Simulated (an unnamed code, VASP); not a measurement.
# TiSe2: VASP beside the unnamed code

Aim: how closely do two programs agree when they are given the same cell, functional and k mesh? Of the first pair: The structure shown is the start of the unnamed-code relaxation below; VASP solves that cell, so the two are compared at the walk's first step.

Method: plane waves, with VASP 6.6.1 beside it; PBE, in the unnamed code.

### Step 1. The structure

The cell holds 3 atoms: 2 Se and 1 Ti. Its edges and angles: a = 3.676 Å, b = 3.676 Å, c = 29.815 Å, α = 90.0°, β = 90.0°, γ = 120.0°. Vacuum lies along c. The height across the vacuum is the one that the program set for its solve, not the one typed.

Coordinates:

```cif
data_structure
_symmetry_space_group_name_H-M 'P 1'
_symmetry_Int_Tables_number 1
_cell_length_a 3.6757
_cell_length_b 3.6757
_cell_length_c 29.8154
_cell_angle_alpha 90.000
_cell_angle_beta 90.000
_cell_angle_gamma 120.000
_cell_volume 348.87
loop_
_atom_site_label
_atom_site_type_symbol
_atom_site_fract_x
_atom_site_fract_y
_atom_site_fract_z
_atom_site_occupancy
Se1 Se 0.66667 0.33333 0.36576 1
Se2 Se 0.33333 0.66667 0.26489 1
Ti3 Ti 0.00000 0.00000 0.31539 1
```

### Step 2. The unnamed code: relaxation, PBE

The unnamed code runs on its default PAW (the set named soft_2) files.

The two programs are compared at the cell with which this relaxation starts, whose forces are those of its first step.

Input file input.yaml:

```yaml
crystal:
  lattice:
    - [3.67572825, 0.0, 0.0]
    - [-1.83786413, 3.18327404, 0.0]
    - [0.0, 0.0, 18.80316428]
  atoms:
    - { symbol: Se, position: [0.66666667, 0.33333333, 0.57997908] }
    - { symbol: Se, position: [0.33333333, 0.66666667, 0.42002092] }
    - { symbol: Ti, position: [0.0, 0.0, 0.50009908] }
  periodic: [true, true, false]
kpoints:
  mp_grid: { grid: [7, 7, 1] }
scf:
  occupations: { method: fermi_dirac, width: 0.05 }
hamiltonian:
  xc: pbe
  pseudopotentials: { kind: paw }
output:
  forces: true
  stress: true
relax:
  f_tol: 0.02
  max_steps: 50
  cell: {}
```

On the command line:

```sh
> dft run input.yaml --threads 4 --pin off --max-ram 8192MiB --backend cpu --events-out ev --progress --plain --runs-dir out
```

Numbers of over 12 decimals in the logs are rounded to 6 here.

Log:

```text
Warning: crystal.periodic: the lattice vector that does not repeat stood 0.000° off the slab's normal, 18.803 Å along it as the deck builds it. The run solves the slab on a vector along the normal, 29.815 Å long, with every atom where it was (on the deck's vector they left 15.80 Å outside them, and the widest stretch free of ions among them is 1.51 Å). A fractional position that the run reports is one of the run's ce [...]
crystal.periodic: the lattice vector that does not repeat stood 0.000° off the slab's normal, 18.803 Å along it as the deck builds it. The run solves the slab on a vector along the normal, 29.815 Å long, with every atom where it was (on the deck's vector they left 15.80 Å outside them, and the widest stretch free of ions among them is 1.51 Å). A fractional position that the run reports is one of the run's cell, which [...]
Engine: dft, aarch64-unknown-linux-gnu
Pseudopotentials: kind: paw
Pseudopotential: Se, paw, valence charge 16, recommended cutoff 420 eV (normal), Se.paw
Pseudopotential: Ti, paw, valence charge 12, recommended cutoff 420 eV (normal), Ti.paw
Functional definition: PBE
  parameter kappa = 0.804
  parameter beta = 0.066725
  exchange = pbe_x(kappa = kappa, mu = beta*pi^2/3)
  correlation = pbe_c(beta = beta)
Crystal: 3 atoms, lattice volume = 348.866 Å³
Basis set: ecut = 420 eV, 6831 PW (Γ), exchange–correlation on 50×50×400 points (8 copies of the dense FFT grid, shifted against one another)
Bands: 27, of which v1, the nominal top of the filled ones, is band 22 counted from 1 (21 counted from 0)
Symmetry: 6 space group operations
Space group: P3m1 (ITA 156), of the structure as read, at distance tolerance 7.0e-5 Å
k-points: 8 of 49 (time reversal used)
Non-local potential: Se, projectors of the file, l = 0: 2, l = 1: 2, l = 2: 3, l = 3: 1
Non-local potential: Ti, projectors of the file, l = 0: 3, l = 1: 2, l = 2: 3, l = 3: 1
PAW form: soft (Blöchl's): semilocal exchange-correlation on the pseudo side does not see the compensation charge
PAW one-centre angular grid: Se, 590 points (default); XC on 64 Gauss nodes
PAW one-centre angular grid: Ti, 590 points (default); XC on 64 Gauss nodes
Initial density: superposition of atomic densities (neutral atoms: chi_scale 0, normalization atom), corrected by the library's trained network
Initial wavefunctions: pseudopotential atomic-orbital guess
Functional: x = pbe(κ = 0.804, μ = 0.219515), c = pbe(β = 0.066725)
SCF iter   1: F=—  HF=-13441.115296 eV  |F-HF|=—  |Δ(HF+E_count)|=         —  Δρ=9.69e-4  dr2=3.75e-3  ethr=1.77e-3  ⟨swp⟩=11.1  Hψ=1215  notcnv=0
preconditioner: auto → LDOS  [insulator: Δε(μ)=0.696 eV  Ē_g=6.718 eV  σ=0.050 eV  W_gap=0.73  n_scr=18 (ndim 8)  ℏωp=8.0 eV  f_vac=0.775  D(μ)=1.25/eV (n_scr^D=6)  ε∞_Penn≈2.4  β→1.0]
[...]
SCF iter   7: F=-13441.177580 eV  HF=-13441.177580 eV  |F-HF|=1.86e-7  |Δ(HF+E_count)|=   4.26e-7  Δρ=4.13e-6  dr2=2.67e-7  ethr=6.82e-10  ⟨swp⟩=5.9  Hψ=1098  notcnv=0
SCF 3 converged in 7 iterations: F = -13441.177580 eV  dr2 = 2.67e-7
relax step   3: F+E_penalty+E_count = -13441.17757955 eV  Δ(F+E_penalty+E_count) = +1.116e-2 eV  max|allowed force component| = 4.163e-1 eV/Å  Δτ_max = 0.0376 Å  P = +1.041 N/m  Ω = 321.688 Å³  energy of the carried Pulay correction = +3.820e-4 eV  fix = [c, alpha, beta]  (7 SCF iters, dr2 threshold 3.00e-7 eV, rejected (line search))
[...]
relax step   4: F+E_penalty+E_count = -13441.19278019 eV  Δ(F+E_penalty+E_count) = -4.037e-3 eV  max|allowed force component| = 1.349e-2 eV/Å  Δτ_max = 0.0046 Å  P = -0.205 N/m  Ω = 324.434 Å³  energy of the carried Pulay correction = +3.420e-4 eV  fix = [c, alpha, beta]  reactions: c -0.000 N/m  (10 SCF iters, accepted)
[...]
relax step   5: F+E_penalty+E_count = -13441.19307298 eV  Δ(F+E_penalty+E_count) = -2.928e-4 eV  max|allowed force component| = 2.224e-3 eV/Å  Δτ_max = 0.0018 Å  P = -0.006 N/m  Ω = 323.080 Å³  energy of the carried Pulay correction = +3.617e-4 eV  fix = [c, alpha, beta]  reactions: c -0.000 N/m  (5 SCF iters, dr2 threshold 6.24e-8 eV, accepted)
[...]
relax step   6: F+E_penalty+E_count = -13441.19262614 eV  Δ(F+E_penalty+E_count) = +4.468e-4 eV  max|allowed force component| = 2.065e-3 eV/Å  Δτ_max = 0.0000 Å  P = -0.003 N/m  Ω = 323.080 Å³  fix = [c, alpha, beta]  reactions: c -0.000 N/m  stress off target by 2.71e-3 N/m on what of the cell is left free  SCF on the basis re-selected at this cell (its energy is not comparable with the rows above)  (7 SCF iters)
basis re-selected at this cell: Δ(F+E_penalty+E_count) = +4.468e-4 eV, ΔP = +0.003 N/m vs the last step (what re-selecting the basis moved, of the pressure what is left beyond the Pulay correction that the steps carried, after the strain that the cell walked since its last selection, with what the two solves' SCF thresholds leave and, on support functions, any second-order correction that the steps lacked; it is no measure of the basis error at this ecutwfc). The dense FFT grid was sized anew with the basis: this SCF ran on 24×24×200 points, the steps before it on 25×25×200, so part of this shift can come from that change (see relax.cell in the input reference). [rest of the remark cut]
SCF converged after 7 iterations
Free energy (F): -13441.192626 eV
Harris-Foulkes:  -13441.192626 eV  (|F-HF|=3.82e-10)
Internal energy: -13441.184278 eV  (E = F + TS)
E sigma→0 (E₀):  -13441.188452 eV
Entropy (-TS):   -0.008348 eV (-2.783 meV/atom)
Fermi energy:    -5.366615 eV
--- Per-component energies (eV) ---
  E_band       = -1578.314895
  E_kinetic    = 508.360263
  E_local      = -100001.253785  (includes V_loc(G=0)·N_el)
  E_nonlocal   = -1185.241160
  E_hartree    = 49574.728748
  E_xc         = -306.444548
  E_vxc        = -318.969120  (∫ρ·V_xc dr)
  E_paw        = -4868.820477  (= ΣΔE_a)
  E_vpaw       = 269.332382  (= ΣTr[D̂ρ^β])
  E_aug_tail   = -0.001095  (compensation charges beyond the density's cutoff)
  E_ewald      = 42837.487775
  E_smearing   = -0.008348  (= −TS)
  E_closure    = 0.000000  (closes the sum)
  Σ components = -13441.192626   (vs F -13441.192626, Δ=0.00e0)
--- Forces (eV/Å), atoms counted from 1 ---
  atom   1  Se    -0.00000000    -0.00000000    -0.00206515
  atom   2  Se     0.00000000    -0.00000000     0.00196329
  atom   3  Ti     0.00000000     0.00000000     0.00010201
  max |Σ_I F_I| component: 1.52e-7 eV/Å
--- 2D stress c σ (N/m, compression-positive) ---
       -0.002711       0.000000      -0.000000
        0.000000      -0.002711       0.000000
       -0.000000       0.000000      -0.000000
  P = ½ c Tr σ = -0.0027 N/m
--- Relaxed structure (5 steps of the walk, 4 accepted, 1 SCFs on fresh bases) ---
  F+E_penalty+E_count = -13441.19262614 eV   max|allowed force component| = 2.065e-3 eV/Å   (the final SCF, on the basis selected at the relaxed cell)
  cell:  # Å, volume = 323.0804 Å³
    - [3.537280, 2.7780200636362253e-9, 0]
    - [-1.768640, 3.063374, 0]
    - [0, 0, 29.815439]
  atoms:
    - { symbol: Se, position: [0.666667, 0.333333, 0.367344] }
    - { symbol: Se, position: [0.333333, 0.666667, 0.263350] }
    - { symbol: Ti, position: [0, 0, 0.315347] }
```

The job ended after 10 s (4 threads of Arm Neoverse V1, shared host; peak memory 0.62 GiB).

### Step 3. VASP: single point, PBE, start cell, pair 1

The same cell, functional, mesh and smearing now go to VASP, with its own data sets.

Lines of VASP's logs that name or quote its potential files are left out.

Input file INCAR:

```
SYSTEM = TiSe2
PREC = Accurate
ENCUT = 400
EDIFF = 1E-06
NELM = 120
ISMEAR = -1
SIGMA = 0.05
LREAL = .FALSE.
ALGO = Normal
GGA = PE
NBANDS = 18
LASPH = .TRUE.
LORBIT = 11
LWAVE = .FALSE.
LCHARG = .FALSE.
ISIF = 2
LDIPOL = .TRUE.
IDIPOL = 3
DIPOL = 0.5 0.5 0.315
LVHAR = .TRUE.
GGA_COMPAT = .FALSE.
NELMDL = -8
```

Input file POSCAR:

```
TiSe2
1.0
    3.6757280000      0.0000000000      0.0000000000
   -1.8378640000      3.1832740000      0.0000000000
    0.0000000000      0.0000000000     29.8154390000
Se Ti
2 1
Direct
    0.6666666143      0.3333332286      0.3657649314
    0.3333333857      0.6666667714      0.2648869936
    0.0000000000      0.0000000000      0.3153884469
```

Input file KPOINTS:

```
Automatic mesh
0
Gamma
7 7 1
0 0 0
```

Potentials, in the order of the species: Se and Ti_sv (PBE family, release 64).

On the command line:

```sh
> mpirun -np 1 vasp_std
```

Log:

```text
[banner, memory and clock lines left out]
running    1 mpi-ranks, on    1 nodes
 distrk:  each k-point on    1 cores,    1 groups
 distr:  one band on    1 cores,    1 groups

 POSCAR found type information on POSCAR SeTi
 POSCAR found :  2 types and       3 ions
 LDA part: xc-table for (Slater+PW92), standard interpolation
 POSCAR, INCAR and KPOINTS ok, starting setup
 FFT: planning ... GRIDC
 FFT: planning ... GRID_SOFT
 FFT: planning ... GRID
 WAVECAR not read
 entering main loop
       N       E                     dE             d eps       ncg     rms          rms(c)
DAV:   1     0.149525666698E+03    0.14953E+03   -0.95140E+03   360   0.811E+02
DAV:   2     0.131070809817E+01   -0.14821E+03   -0.14434E+03   380   0.221E+02
DAV:   3    -0.207901770972E+02   -0.22101E+02   -0.22039E+02   506   0.762E+01
DAV:   4    -0.216763272354E+02   -0.88615E+00   -0.88422E+00   404   0.149E+01
DAV:   5    -0.217463440620E+02   -0.70017E-01   -0.69990E-01   454   0.311E+00
DAV:   6    -0.217469237468E+02   -0.57968E-03   -0.57964E-03   408   0.372E-01
DAV:   7    -0.217469437630E+02   -0.20016E-04   -0.20016E-04   462   0.568E-02
DAV:   8    -0.217469439182E+02   -0.15519E-06   -0.15514E-06   368   0.603E-03    0.120E+01
DAV:   9    -0.200390385727E+02    0.17079E+01   -0.38589E+01   358   0.440E+01    0.142E+01
DAV:  10    -0.188724826131E+02    0.11666E+01   -0.40451E+01   378   0.392E+01    0.606E+00
DAV:  11    -0.181230698839E+02    0.74941E+00   -0.37354E+00   308   0.153E+01    0.138E+00
DAV:  12    -0.181349572090E+02   -0.11887E-01   -0.12836E-01   362   0.252E+00    0.119E+00
DAV:  13    -0.181200948427E+02    0.14862E-01   -0.65883E-02   366   0.179E+00    0.326E-01
DAV:  14    -0.181202898582E+02   -0.19502E-03   -0.32387E-03   334   0.502E-01    0.246E-01
[...]
DAV:  20    -0.181194568747E+02   -0.10764E-03   -0.48755E-06   326   0.895E-03    0.378E-03
DAV:  21    -0.181195145069E+02   -0.57632E-04   -0.37618E-06   324   0.599E-03    0.276E-03
DAV:  22    -0.181195473590E+02   -0.32852E-04   -0.70303E-07   278   0.338E-03    0.105E-03
DAV:  23    -0.181195633474E+02   -0.15988E-04   -0.10112E-06   286   0.415E-03    0.107E-03
DAV:  24    -0.181195736949E+02   -0.10348E-04   -0.38955E-07   254   0.329E-03    0.583E-04
DAV:  25    -0.181195780256E+02   -0.43307E-05   -0.10927E-07   232   0.144E-03    0.252E-04
DAV:  26    -0.181195819055E+02   -0.38799E-05   -0.14699E-07   238   0.104E-03    0.328E-04
DAV:  27    -0.181195828162E+02   -0.91062E-06   -0.23216E-08   190   0.778E-04
   1 F= -.18119583E+02 E0= -.18114591E+02  d E =-.998274E-02
```

(Part 1 of 2 ends here.)

[Lines on the potential files, build, host, timing and source positions are cut from VASP's logs without a mark.]

[Logs are printed without paths, hosts, clocks, repeated set-up lines and the standing remarks that a program may print on its own settings, such as how far it seeks lower states.]

[Hosts, paths, dates, database ids (printed as entryN), source tags and the programs' standing remarks are cut or masked in the printed files.]

[VASP runs that did not converge can be left out without a line of their own.]
